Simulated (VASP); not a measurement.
# NbRh (P4/mmm) in VASP: single point with PBEsol

Aim: the single point of NbRh with PBEsol.

Program: VASP 6.6.1. These are calculated values, not measurements. Logs are shortened: lines on timing, memory, paths and dates and some standing lists are left out, and cuts for length are marked.

### 1 The cell of the first run

Symmetry: P4/mmm, No. 123, tetragonal system. Conventional cell: a = 2.842 Å, b = 2.842 Å, c = 3.809 Å, α = 90.00°, β = 90.00°, γ = 90.00°. Within 3.6 Å of Nb (site symmetry 4/mmm) lie 8 Rh at 2.77 Å and 4 Nb at 2.84 Å. Rh (site symmetry 4/mmm) has 8 Nb at 2.77 Å and 4 Rh at 2.84 Å within 3.6 Å.

### 2 Single point, PBEsol

INCAR

```
  PREC = Accurate
  ENCUT = 500
  EDIFF = 1E-6
  ISMEAR = 1
  SIGMA = 0.1
  LREAL = False
  LASPH = True
  NELM = 120
  ALGO = Normal
  ISIF = 2
  LWAVE = False
  LCHARG = False
  GGA = PS
  NBANDS = 21
  GGA_COMPAT = False
```

KPOINTS

```
regular mesh
0
Gamma
  7 7 5
```

POSCAR

```
NbRh
1.0
    2.8420000000      0.0000000000      0.0000000000
    0.0000000000      2.8420000000      0.0000000000
    0.0000000000      0.0000000000      3.8090000000
Nb Rh
1 1
Direct
    0.0000000000      0.0000000000      0.0000000000
    0.5000000000      0.5000000000      0.5000000000
```

Potentials or basis: VASP PAW PBE potentials, release 64 (Nb_sv, Rh_pv).

The run is started by

```bash
> cat potpaw_PBE.64/Nb_sv/POTCAR potpaw_PBE.64/Rh_pv/POTCAR > POTCAR
> mpirun -np 1 vasp_std > vasp.out
```

OUTCAR:

```text
PREC = Accurate
   ENCUT = 500
   EDIFF = 1E-6
   ISMEAR = 1
   LREAL = False
   LASPH = True
   NELM = 120
   ISIF = 2
   GGA = PS

 ion  position               nearest neighbor table
   1  0.000  0.000  0.000-   2 2.77   2 2.77   2 2.77   2 2.77   2 2.77   2 2.77   2 2.77   2 2.77

   2  0.500  0.500  0.500-   1 2.77   1 2.77   1 2.77   1 2.77   1 2.77   1 2.77   1 2.77   1 2.77

  LATTYP: Found a simple tetragonal cell.
 ALAT       =     2.8420000000
 C/A-ratio  =     1.3402533427

  Lattice vectors:

 A1 = (   2.8420000000,   0.0000000000,   0.0000000000)
 A2 = (   0.0000000000,   2.8420000000,   0.0000000000)
 A3 = (   0.0000000000,   0.0000000000,   3.8090000000)

Analysis of symmetry for initial positions (statically):
=====================================================================
 Subroutine PRICEL returns:
 Original cell was already a primitive cell.

 Routine SETGRP: Setting up the symmetry group for a
 simple tetragonal supercell.

 Subroutine GETGRP returns: Found 16 space group operations
 (whereof 16 operations were pure point group operations)
 out of a pool of 16 trial point group operations.

The static configuration has the point symmetry D_4h.

Analysis of symmetry for dynamics (positions and initial velocities):
=====================================================================
 Subroutine PRICEL returns:
 Original cell was already a primitive cell.

 Routine SETGRP: Setting up the symmetry group for a
 simple tetragonal supercell.

 Subroutine GETGRP returns: Found 16 space group operations
 (whereof 16 operations were pure point group operations)
 out of a pool of 16 trial point group operations.

The dynamic configuration has the point symmetry D_4h.

 Subroutine INISYM returns: Found 16 space group operations
 (whereof 16 operations are pure point group operations),
 and found     1 'primitive' translations

----------------------------------------------------------------------------------------

                                     Primitive cell

  volume of cell :      30.7652

  direct lattice vectors                    reciprocal lattice vectors
     2.842000000  0.000000000  0.000000000     0.351864884  0.000000000  0.000000000
     0.000000000  2.842000000  0.000000000     0.000000000  0.351864884  0.000000000
     0.000000000  0.000000000  3.809000000     0.000000000  0.000000000  0.262536099

  length of vectors
     2.842000000  2.842000000  3.809000000     0.351864884  0.351864884  0.262536099

  position of ions in fractional coordinates (direct lattice)
     0.000000000  0.000000000  0.000000000
     0.500000000  0.500000000  0.500000000

  ion indices of the primitive-cell ions
   primitive index   ion index
                 1           1
                 2           2

----------------------------------------------------------------------------------------

 KPOINTS: regular mesh

Automatic generation of k-mesh.
 Grid dimensions read from file:
 generate k-points for:    7    7    5

 Generating k-lattice:

  Cartesian coordinates                     Fractional coordinates (reciprocal lattice)
     0.050266412  0.000000000  0.000000000     0.142857143  0.000000000  0.000000000
     0.000000000  0.050266412  0.000000000     0.000000000  0.142857143  0.000000000
     0.000000000  0.000000000  0.052507220     0.000000000  0.000000000  0.200000000

  Length of vectors
     0.050266412  0.050266412  0.052507220

  Shift w.r.t. Gamma in fractional coordinates (k-lattice)
     0.000000000  0.000000000  0.000000000

 Subroutine IBZKPT returns following result:
 ===========================================

 Found     30 irreducible k-points:

 Following reciprocal coordinates:
            Coordinates               Weight
  0.000000  0.000000  0.000000      1.000000
  0.142857  0.000000  0.000000      4.000000
  0.285714  0.000000  0.000000      4.000000
  0.428571  0.000000  0.000000      4.000000
  0.142857  0.142857  0.000000      4.000000
  0.285714  0.142857  0.000000      8.000000
[... 16 lines left out ...]
  0.285714  0.000000  0.400000      8.000000
  0.428571  0.000000  0.400000      8.000000
 [... further k-points ...]
   k-points           NKPTS =     30   k-points in BZ     NKDIM =     30   number of bands    NBANDS=     21
   number of dos      NEDOS =    301   number of ions     NIONS =      2
   total plane-waves  NPLWV =  16128
   dimension x,y,z NGX =    24 NGY =   24 NGZ =   28
   dimension x,y,z NGXF=    48 NGYF=   48 NGZF=   56
   ions per type =               1   1
   NGX,Y,Z   is equivalent  to a cutoff of  14.04, 14.04, 12.22 a.u.
   NGXF,Y,Z  is equivalent  to a cutoff of  28.08, 28.08, 24.44 a.u.
 SYSTEM =  unknown system
   PREC   = accura    normal or accurate (medium, high low for compatibility)
   ISTART =      0    job   : 0-new  1-cont  2-samecut
   ICHARG =      2    charge: 1-file 2-atom 10-const
   ISPIN  =      1    spin polarized calculation?
   LNONCOLLINEAR =      F non collinear calculations
   LSORBIT =      F    spin-orbit coupling
   LASPH  =      T    aspherical Exc in radial PAW
   ENCUT  =  500.0 eV  36.75 Ry    6.06 a.u.   5.18  5.18  6.94*2*pi/ulx,y,z
   NELM   =    120;   NELMIN=  2; NELMDL= -5     # of ELM steps
   EDIFF  = 0.1E-05   stopping-criterion for ELM
   LREAL  =      F    real-space projection
   EDIFFG = 0.1E-04   stopping-criterion for IOM
   NSW    =      0    number of steps for IOM
   IBRION =     -1    ionic relax: 0-MD 1-quasi-New 2-CG
   NFREE  =      0    steps in history (QN), initial steepest desc. (CG)
   ISIF   =      2    stress and relaxation
   ISYM   =      2    0-nonsym 1-usesym 2-fastsym
   POTIM  = 0.5000    time-step for ionic-motion
   TEBEG  =    0.0;   TEEND  =   0.0 temperature during run
   PSTRESS=    0.0 pullay stress
   NELECT =      28.0000    total number of electrons
   NUPDOWN=      -1.0000    fix difference up-down
   EMIN   =  10.00;   EMAX   =-10.00  energy-range for DOS
   EFERMI =   0.00;   METHOD = LEGACY
   ISMEAR =     1;   SIGMA  =   0.10  broadening in eV -4-tet -1-fermi 0-gaus
   EFERMI_NEDOS =   21; number of points for ismear=-14 and -15
   IALGO  =     38    algorithm
   IMIX   =      4    mixing-type and parameters
     AMIX     =   0.40;   BMIX     =  1.00
     AMIX_MAG =   1.60;   BMIX_MAG =  1.00
  volume/ion in A,a.u.               =      15.38       103.81
  Fermi-wavevector in a.u.,A,eV,Ry     =   1.586504  2.998058 34.245789  2.516995
  Thomas-Fermi vector in A             =   2.685805
   LORBIT       =      0    0 simple, 1 ext, 2 COOP (PROOUT), +10 PAW based schemes
   GGA     = PS    functional components
   LHFCALC =     F    Hartree Fock is set to
   AEXX    =    0.0000 exact exchange contribution
   IVDW    =     0    specifies the selected vdW correction
   LEPSILON=     F    determine dielectric tensor
   LRPA    =     F    only Hartree local field effects (RPA)
 non-spin polarized calculation
 Methfessel and Paxton  Order N= 1 SIGMA  =   0.10
  energy-cutoff  :      500.00
  volume of cell :       30.77
 maximum number of plane-waves:       806
 NGX is ok and might be reduce to    24
   NGX = 11   NGY = 11   NGZ = 13

 number of electron      27.9999998 magnetization

 Free energy of the ion-electron system (eV)
  ---------------------------------------------------
  ext. energy  EPLUGINS =         0.00000000
  ---------------------------------------------------
  free energy    TOTEN  =       -19.90367597 eV

  energy without entropy =      -19.90591636  energy(sigma->0) =      -19.90442277

 E-fermi :  12.0465     XC(G=0): -13.5074

 val. band max:       11.9899588491   @ k =   0.2857   0.1429   0.0000
 cond. band min:      12.0713475178   @ k =   0.4286   0.2857   0.0000
 fundamental gap:      0.0813886687
 Fermi energy:        12.0465156363

 k-point     1 :       0.0000    0.0000    0.0000
  band No.  band energies     occupation
      1     -42.8042      2.00000
      2     -34.5296      2.00000
      3     -34.2109      2.00000
      4     -34.2109      2.00000
      5     -18.8874      2.00000
      6     -18.3632      2.00000
[... 13 lines left out ...]
     20      23.9536      0.00000
     21      23.9536      0.00000

 k-point     2 :       0.1429    0.0000    0.0000
  band No.  band energies     occupation
      1     -42.7835      2.00000
      2     -34.5241      2.00000
      3     -34.2526      2.00000
      4     -34.2071      2.00000
      5     -18.8728      2.00000
      6     -18.5646      2.00000
[... 13 lines left out ...]
     20      22.2873      0.00000
     21      25.3021      0.00000

 k-point     3 :       0.2857    0.0000    0.0000
  band No.  band energies     occupation
      1     -42.7364      2.00000
      2     -34.5118      2.00000
      3     -34.3455      2.00000
      4     -34.1984      2.00000
      5     -18.9986      2.00000
      6     -18.8400      2.00000
[... 13 lines left out ...]
     20      22.4583      0.00000
     21      25.3809      0.00000

 k-point     4 :       0.4286    0.0000    0.0000
  band No.  band energies     occupation
      1     -42.6984      2.00000
      2     -34.5019      2.00000
      3     -34.4190      2.00000
      4     -34.1914      2.00000
      5     -19.3303      2.00000
      6     -18.8135      2.00000
[... 13 lines left out ...]
     20      24.4033      0.00000
     21      25.6286      0.00000

 k-point     5 :       0.1429    0.1429    0.0000
  band No.  band energies     occupation
      1     -42.7626      2.00000
      2     -34.5188      2.00000
      3     -34.2497      2.00000
      4     -34.2483      2.00000
      5     -18.8566      2.00000
      6     -18.5588      2.00000
[... 13 lines left out ...]
     20      23.2965      0.00000
     21      23.5276      0.00000
[... 382 lines left out ...]
     20      27.9543      0.00000
     21      28.4190      0.00000

 k-point    22 :       0.1429    0.0000    0.4000
  band No.  band energies     occupation
      1     -42.7856      2.00000
      2     -34.5170      2.00000
      3     -34.2537      2.00000
      4     -34.2059      2.00000
      5     -18.9520      2.00000
      6     -18.5619      2.00000
[... 13 lines left out ...]
     20      26.1064      0.00000
     21      26.9669      0.00000

 k-point    23 :       0.2857    0.0000    0.4000
  band No.  band energies     occupation
      1     -42.7347      2.00000
      2     -34.5143      2.00000
      3     -34.3519      2.00000
      4     -34.1976      2.00000
      5     -18.9779      2.00000
      6     -18.8857      2.00000
[... 13 lines left out ...]
     20      23.4693      0.00000
     21      24.7290      0.00000

 k-point    24 :       0.4286    0.0000    0.4000
  band No.  band energies     occupation
      1     -42.6934      2.00000
      2     -34.5124      2.00000
      3     -34.4298      2.00000
      4     -34.1909      2.00000
      5     -19.2947      2.00000
      6     -18.8338      2.00000
[... 13 lines left out ...]
     20      22.3623      0.00000
     21      23.2822      0.00000

 [... further k-points ...]

------------------------ aborting loop because EDIFF is reached ----------------------------------------

  FORCE on cell =-STRESS in cart. coord.  units (eV):
  Direction    XX          YY          ZZ          XY          YZ          ZX
  --------------------------------------------------------------------------------------
  -------------------------------------------------------------------------------------
  Total        0.0407340      0.0407340     -0.5720398      0.0000000      0.0000000     -0.0000000
  in kB        2.1213329      2.1213329    -29.7904954      0.0000000      0.0000000     -0.0000000
  external PRESSURE =      -8.5159432 kB  Pullay stress =       0.0000000 kB

 VOLUME and BASIS-vectors are now :
 -----------------------------------------------------------------------------
  energy-cutoff  :      500.00
  volume of cell :       30.77
      direct lattice vectors                 reciprocal lattice vectors
     2.842000000  0.000000000  0.000000000     0.351864884  0.000000000  0.000000000
     0.000000000  2.842000000  0.000000000     0.000000000  0.351864884  0.000000000
     0.000000000  0.000000000  3.809000000     0.000000000  0.000000000  0.262536099

 POSITION                                       TOTAL-FORCE (eV/Angst)
 -----------------------------------------------------------------------------------
      0.00000      0.00000      0.00000         0.000000      0.000000      0.000000
      1.42100      1.42100      1.90450         0.000000      0.000000      0.000000
 -----------------------------------------------------------------------------------
    total drift:                                0.000000      0.000000     -0.000000

  FREE ENERGIE OF THE ION-ELECTRON SYSTEM (eV)
  ---------------------------------------------------
  free  energy   TOTEN  =       -19.9036759729 eV

  energy  without entropy=      -19.9059163575  energy(sigma->0) =      -19.90442277
```

Wall time 29 s (1 thread of Intel Xeon 8259CL, shared host); peak memory 0.15 GiB.

Results:

```yaml
Free_energy: -19.9037 eV
Pressure: -0.9 GPa
Band_gap_on_the_k_mesh: zero (band 14 reaches 14.55 eV, above the bottom of band 15 at 10.66 eV)
```

Stress tensor (GPa, compression positive):
```
 0.21  0.00  0.00
 0.00  0.21  0.00
 0.00  0.00 -2.98
```

Levels at points of the mesh, in eV from the Fermi level:
| k point | band 12 | band 13 | band 14 | band 15 | band 16 | band 17 |
| --- | --- | --- | --- | --- | --- | --- |
| (0.00, 0.00, 0.00) | -2.37 | -1.00 | -0.72 | 1.11 | 4.10 | 4.10 |

Caveat: the PAW data sets were made with another functional, which shifts forces and pressure a little.
